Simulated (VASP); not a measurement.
# Mo4N in VASP: a series of runs

The runs below take Mo4N through single point, with PBEsol.

Program: VASP 6.6.1. These are calculated values, not measurements. Logs are shortened: lines on timing, memory, paths and dates and some standing lists are left out, and cuts for length are marked.

## Step 1: The cell of the first run

The cell holds a slab with vacuum, 5 atoms: a = 2.710 Å, b = 2.710 Å, c = 25.638 Å, α = 90.00°, β = 90.00°, γ = 109.47°.

## Step 2: Single point, PBEsol

File INCAR:

```
  PREC = Accurate
  ENCUT = 520
  EDIFF = 1E-7
  ISMEAR = 0
  SIGMA = 0.1
  LREAL = False
  LASPH = True
  NELM = 60
  ALGO = Normal
  ISIF = 2
  LWAVE = False
  LCHARG = False
  LDIPOL = True
  IDIPOL = 3
  DIPOL = 0.5 0.5 0.498
  GGA = PS
  NBANDS = 38
```

File KPOINTS:

```
Automatic mesh
0
Gamma
  11 11 1
```

File POSCAR:

```
Mo4N
1.0
    2.7100592319      0.0000000000      0.0000000000
   -0.9033530773      2.5550683471      0.0000000000
    0.0000000000      0.0000000000     25.6382622909
Mo N
4 1
Direct
    0.5000000000      0.5000000000      0.3315357299
    0.0000000000      0.0000000000      0.4178424410
    0.5000000000      0.5000000000      0.5041718993
    0.0000000000      0.0000000000      0.5867100328
    0.0000000000      0.2500000000      0.6475582755
```

Potentials or basis: VASP PAW PBE potentials, release 64 (Mo_sv, N).

Command:

```sh
$ cat potpaw_PBE.64/Mo_sv/POTCAR potpaw_PBE.64/N/POTCAR > POTCAR
$ mpirun -np 1 vasp_std > vasp.out
```

OUTCAR:

```text
PREC = Accurate
   ENCUT = 520
   EDIFF = 1E-7
   ISMEAR = 0
   LREAL = False
   LASPH = True
   NELM = 60
   ISIF = 2
   GGA = PS

 ion  position               nearest neighbor table
   1  0.500  0.500  0.332-   2 2.71   2 2.71   2 3.13   2 3.13
   2  0.000  0.000  0.418-   1 2.71   1 2.71   3 2.71   3 2.71   1 3.13   1 3.13   3 3.13   3 3.13

   3  0.500  0.500  0.504-   4 2.63   4 2.63   2 2.71   2 2.71   4 3.06   4 3.06   2 3.13   2 3.13

   4  0.000  0.000  0.587-   5 1.70   5 2.56   3 2.63   3 2.63   3 3.06   3 3.06
   5  0.000  0.250  0.648-   4 1.70   4 2.56

  LATTYP: Found a base centered orthorhombic cell.
 ALAT       =     3.1293068541
 B/A-ratio  =     1.4142135624
 C/A-ratio  =     8.1929524607

  Lattice vectors:

 A1 = (   2.7100592319,   0.0000000000,   0.0000000000)
 A2 = (  -0.9033530773,   2.5550683471,   0.0000000000)
 A3 = (   0.0000000000,   0.0000000000,  25.6382622909)

Analysis of symmetry for initial positions (statically):
=====================================================================
 Subroutine PRICEL returns:
 Original cell was already a primitive cell.

 Routine SETGRP: Setting up the symmetry group for a
 base centered orthorhombic supercell.

 Subroutine GETGRP returns: Found  1 space group operations
 (whereof  1 operations were pure point group operations)
 out of a pool of  8 trial point group operations.

The static configuration has the point symmetry C_1 .

Analysis of symmetry for dynamics (positions and initial velocities):
=====================================================================
 Subroutine PRICEL returns:
 Original cell was already a primitive cell.

 Routine SETGRP: Setting up the symmetry group for a
 base centered orthorhombic supercell.

 Subroutine GETGRP returns: Found  1 space group operations
 (whereof  1 operations were pure point group operations)
 out of a pool of  8 trial point group operations.

The dynamic configuration has the point symmetry C_1 .

 Subroutine INISYM returns: Found  1 space group operations
 (whereof  1 operations are pure point group operations),
 and found     1 'primitive' translations

----------------------------------------------------------------------------------------

                                     Primitive cell

  volume of cell :     177.5292

  direct lattice vectors                    reciprocal lattice vectors
     2.710059232  0.000000000  0.000000000     0.368995625  0.130459654  0.000000000
    -0.903353077  2.555068347  0.000000000     0.000000000  0.391378963  0.000000000
[... 103 lines left out ...]
   NUPDOWN=      -1.0000    fix difference up-down
   EMIN   =  10.00;   EMAX   =-10.00  energy-range for DOS
   EFERMI =   0.00;   METHOD = LEGACY
   ISMEAR =     0;   SIGMA  =   0.10  broadening in eV -4-tet -1-fermi 0-gaus
   EFERMI_NEDOS =   21; number of points for ismear=-14 and -15
   IALGO  =     38    algorithm
   IMIX   =      4    mixing-type and parameters
     AMIX     =   0.40;   BMIX     =  1.00
     AMIX_MAG =   1.60;   BMIX_MAG =  1.00
  volume/ion in A,a.u.               =      35.51       239.61
  Fermi-wavevector in a.u.,A,eV,Ry     =   1.146643  2.166841 17.888800  1.314790
  Thomas-Fermi vector in A             =   2.283326
   LORBIT       =      0    0 simple, 1 ext, 2 COOP (PROOUT), +10 PAW based schemes
   GGA     = PS    functional components
   LHFCALC =     F    Hartree Fock is set to
   AEXX    =    0.0000 exact exchange contribution
   IVDW    =     0    specifies the selected vdW correction
   LEPSILON=     F    determine dielectric tensor
   LRPA    =     F    only Hartree local field effects (RPA)
 non-spin polarized calculation
 Gauss-broadening in eV      SIGMA  =   0.10
  energy-cutoff  :      520.00
  volume of cell :      177.53
 maximum number of plane-waves:      4832
   NGX = 11   NGY = 11   NGZ = 95

 dipolmoment           0.000000      0.000000     -0.012137 electrons x Angstroem

 number of electron      60.9999989 magnetization

 dipolmoment           0.000000      0.000000      0.108506 electrons x Angstroem

 Free energy of the ion-electron system (eV)
  ---------------------------------------------------
  ext. energy  EPLUGINS =         0.00000000
  ---------------------------------------------------
  free energy    TOTEN  =       -51.99394135 eV

  energy without entropy =      -51.98028310  energy(sigma->0) =      -51.98711222

 E-fermi :   0.7971     XC(G=0):  -5.8982

 val. band max:        0.7600823788   @ k =  -0.2727   0.2727   0.0000
 cond. band min:       0.8014028169   @ k =  -0.4545   0.0909   0.0000
 fundamental gap:      0.0413204382
 Fermi energy:         0.7970761260

 k-point     1 :       0.0000    0.0000    0.0000
  band No.  band energies     occupation
      1     -60.3394      2.00000
      2     -60.1911      2.00000
      3     -60.0877      2.00000
      4     -59.9955      2.00000
      5     -35.0582      2.00000
      6     -34.7171      2.00000
[... 973 lines left out ...]
     37       3.2277      0.00000
     38       3.8134      0.00000

 [... further k-points ...]

------------------------ aborting loop because EDIFF is reached ----------------------------------------

 vacuum level on the upper side and lower side of the slab       (xc-potential included)         1.379        -1.397

  FORCE on cell =-STRESS in cart. coord.  units (eV):
  Direction    XX          YY          ZZ          XY          YZ          ZX
  --------------------------------------------------------------------------------------
  -------------------------------------------------------------------------------------
  Total        2.0447183      1.4656990      2.2995682      0.3624478      1.7838003     -0.8547504
  in kB       18.4533055     13.2277350     20.7532916      3.2710424     16.0985565     -7.7140070
  external PRESSURE =      17.4781107 kB  Pullay stress =       0.0000000 kB

 VOLUME and BASIS-vectors are now :
 -----------------------------------------------------------------------------
  energy-cutoff  :      520.00
  volume of cell :      177.53
      direct lattice vectors                 reciprocal lattice vectors
     2.710059232  0.000000000  0.000000000     0.368995625  0.130459654  0.000000000
    -0.903353077  2.555068347  0.000000000     0.000000000  0.391378963  0.000000000
     0.000000000  0.000000000 25.638262291     0.000000000  0.000000000  0.039004204

 POSITION                                       TOTAL-FORCE (eV/Angst)
 -----------------------------------------------------------------------------------
      0.90335      1.27753      8.50000        -0.050712     -0.018464      0.721048
      0.00000      0.00000     10.71275         0.115690      0.152946     -0.774265
      0.90335      1.27753     12.92609         0.010761     -0.342654     -1.664308
      0.00000      0.00000     15.04223         0.349644     -0.819510      1.598118
     -0.22584      0.63877     16.60227        -0.425382      1.027682      0.119407
 -----------------------------------------------------------------------------------
    total drift:                                0.000022      0.000006     -0.000884

  FREE ENERGIE OF THE ION-ELECTRON SYSTEM (eV)
  ---------------------------------------------------
  free  energy   TOTEN  =       -51.9939413523 eV

  energy  without entropy=      -51.9802830954  energy(sigma->0) =      -51.98711222

 vacuum level on the upper side and lower side of the slab         8.341         5.503
```

stdout:

```text
POSCAR found type information on POSCAR MoN
 POSCAR found :  2 types and       5 ions
 scaLAPACK will be used
 -----------------------------------------------------------------------------
|                                                                             |
|                                                                             |
|     You enforced a specific xc type in the INCAR file but a different       |
|     I HOPE YOU KNOW WHAT YOU ARE DOING!                                     |
|                                                                             |
 -----------------------------------------------------------------------------

 LDA part: xc-table for (Slater+PW92), standard interpolation
 POSCAR, INCAR and KPOINTS ok, starting setup
 FFT: planning ... GRIDC
 FFT: planning ... GRID_SOFT
 FFT: planning ... GRID
 WAVECAR not read
 entering main loop
```

It took 6.8 min on 1 thread of Intel Xeon 6975P-C (Granite Rapids), shared host; peak memory 0.46 GiB.

What came out:

```yaml
Free_energy: -51.9939 eV
Largest_force: 1.830 eV/Å
Band_gap_on_the_k_mesh: zero (an odd number of electrons rules out a gap without spin polarisation)
```

Forces on the atoms (eV/Å):
```
Mo  -0.051 -0.018  0.721
Mo   0.116  0.153 -0.774
Mo   0.011 -0.343 -1.664
Mo   0.350 -0.820  1.598
N   -0.425  1.028  0.119
```

Caveat: the PAW data sets were made with another functional, which shifts forces and pressure a little.

## Step 3: Single point, PBEsol

File INCAR:

```
SYSTEM = Mo4N
  PREC = Accurate
  ENCUT = 520
  EDIFF = 1E-6
  ISMEAR = 0
  SIGMA = 0.1
  LREAL = .False.
  LASPH = .True.
  NELM = 60
  ALGO = Normal
  ISIF = 2
  LWAVE = .False.
  LCHARG = .False.
  LDIPOL = .True.
  IDIPOL = 3
  DIPOL = 0.5 0.5 0.495
  GGA = PS
  NBANDS = 38
```

File KPOINTS:

```
Automatic mesh
0
Gamma
  11 11 1
  0 0 0
```

POSCAR, as its differences from that of step 2:

```diff
@@ -12,2 +12,2 @@
     0.0000000000      0.0000000000      0.5867100328
-    0.0000000000      0.2500000000      0.6475582755
+    0.2500000000      0.5000000000      0.6328902636
```

Potentials or basis: VASP PAW PBE potentials, release 64 (Mo_sv, N).

Command:

```sh
$ cat potpaw_PBE.64/Mo_sv/POTCAR potpaw_PBE.64/N/POTCAR > POTCAR
$ mpirun -np 1 vasp_std > vasp.out
```

It took 6.7 min on 1 thread of Intel Xeon 6975P-C (Granite Rapids), shared host; peak memory 0.46 GiB.

Results (log left out):

- Free energy: -53.0779 eV
- Largest force: 3.155 eV/Å
- Band gap on the k mesh: zero (an odd number of electrons rules out a gap without spin polarisation)

Forces on the atoms (eV/Å):
```
Mo  -0.030 -0.055  0.746
Mo   0.071  0.195 -0.791
Mo  -0.313 -0.527 -1.892
Mo  -0.135 -2.528  1.883
N    0.407  2.914  0.054
```

Levels at points of the mesh, in eV from the Fermi level:
| k point | band 28 | band 29 | band 30 | band 31 | band 32 | band 33 | band 34 | band 35 |
| --- | --- | --- | --- | --- | --- | --- | --- | --- |
| (0.00, 0.00, 0.00) | -1.43 | -0.97 | -0.80 | -0.26 | 0.47 | 0.75 | 1.24 | 1.34 |

Caveat: the PAW data sets were made with another functional, which shifts forces and pressure a little.

The gap in the log of VASP goes by the Fermi energy; the results here count the filled bands.